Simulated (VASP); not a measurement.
A run of VASP 6.6.1 is set up as follows.

The input INCAR:

```
  ALGO = Fast
  EDIFF = 1E-8
  ENCUT = 520
  GGA = PE
  ISIF = 2
  ISMEAR = -1
  LASPH = T
  LCHARG = F
  LEFG = T
  LREAL = Auto
  LWAVE = F
  NBANDS = 100
  NELM = 60
  PREC = Accurate
  SIGMA = 0.01
```

KPOINTS

```
k-points
0
Gamma
  3 3 3
```

File POSCAR:

```
YB17N18
1.0
    7.4947200000      0.0000000000      0.0000000000
   -3.7473600000      6.4906179144      0.0000000000
    0.0000000000      0.0000000000      6.6357000000
Y B N
1 17 18
Direct
    0.1111111111      0.2222222222      0.2500000000
    0.1111111111      0.5555555556      0.2500000000
    0.1111111111      0.8888888889      0.2500000000
    0.4444444444      0.2222222222      0.2500000000
    0.4444444444      0.5555555556      0.2500000000
    0.4444444444      0.8888888889      0.2500000000
    0.7777777778      0.2222222222      0.2500000000
    0.7777777778      0.5555555556      0.2500000000
    0.7777777778      0.8888888889      0.2500000000
    0.2222222222      0.1111111111      0.7500000000
    0.2222222222      0.4444444444      0.7500000000
    0.2222222222      0.7777777778      0.7500000000
    0.5555555556      0.1111111111      0.7500000000
    0.5555555556      0.4444444444      0.7500000000
    0.5555555556      0.7777777778      0.7500000000
    0.8888888889      0.1111111111      0.7500000000
    0.8888888889      0.4444444444      0.7500000000
    0.8888888889      0.7777777778      0.7500000000
    0.1111111111      0.2222222222      0.7500000000
    0.1111111111      0.5555555556      0.7500000000
    0.1111111111      0.8888888889      0.7500000000
    0.4444444444      0.2222222222      0.7500000000
    0.4444444444      0.5555555556      0.7500000000
    0.4444444444      0.8888888889      0.7500000000
    0.7777777778      0.2222222222      0.7500000000
    0.7777777778      0.5555555556      0.7500000000
    0.7777777778      0.8888888889      0.7500000000
    0.2222222222      0.1111111111      0.2500000000
    0.2222222222      0.4444444444      0.2500000000
    0.2222222222      0.7777777778      0.2500000000
    0.5555555556      0.1111111111      0.2500000000
    0.5555555556      0.4444444444      0.2500000000
    0.5555555556      0.7777777778      0.2500000000
    0.8888888889      0.1111111111      0.2500000000
    0.8888888889      0.4444444444      0.2500000000
    0.8888888889      0.7777777778      0.2500000000
```

Potentials or basis: VASP PAW PBE potentials, release 64 (Y_sv, B, N).

Command:

```console
$ cat potpaw_PBE.64/Y_sv/POTCAR potpaw_PBE.64/B/POTCAR potpaw_PBE.64/N/POTCAR > POTCAR
$ mpirun -np 1 vasp_std > vasp.out
```

Problem. What does it give for the pressure?

Solution. 44.6 GPa.

Problem. What does it give for the largest force?

Solution. 46.878 eV/Å.

Problem. Predict the band gap on the k mesh.

Solution. None (metal or under the smearing width).

Forces in eV/Å, atoms in the order of the input:
```
Y     0.000   0.000   0.000
B    -0.162   1.808   0.000
B     1.485  -1.045   0.000
B     1.647  -0.764   0.000
B     0.162   1.808   0.000
B     0.000   0.000   0.000
B    -1.647  -0.764   0.000
B     0.000   0.000   0.000
B    -1.485  -1.045   0.000
B     0.408  -0.236   0.000
B     0.000   0.471   0.000
B     0.125   0.072   0.000
B     0.000  -0.144   0.000
B     0.057   0.033   0.000
B    -0.125   0.072   0.000
B    -0.408  -0.236   0.000
B    -0.057   0.033   0.000
B     0.000  -0.066   0.000
N     0.000   0.000   0.000
N     0.054  -0.134   0.000
N    -0.089   0.113   0.000
N    -0.142   0.020   0.000
N    -0.054  -0.134   0.000
N     0.000   0.000   0.000
N     0.142   0.020   0.000
N     0.000   0.000   0.000
N     0.089   0.113   0.000
N    40.598 -23.439   0.000
N     0.000  46.878   0.000
N    -0.400  -0.231   0.000
N     0.000   0.462   0.000
N    -0.016  -0.009   0.000
N     0.400  -0.231   0.000
N   -40.598 -23.439   0.000
N     0.016  -0.009   0.000
N     0.000   0.018   0.000
```

Caveat: the pressure on the cell as given is tens of GPa.

Cost: the VASP run behind this (36 atoms in its input) took 5 min (wall time) on one MPI rank of Intel Xeon 6975P-C (Granite Rapids). The host was shared, so the time is rough.
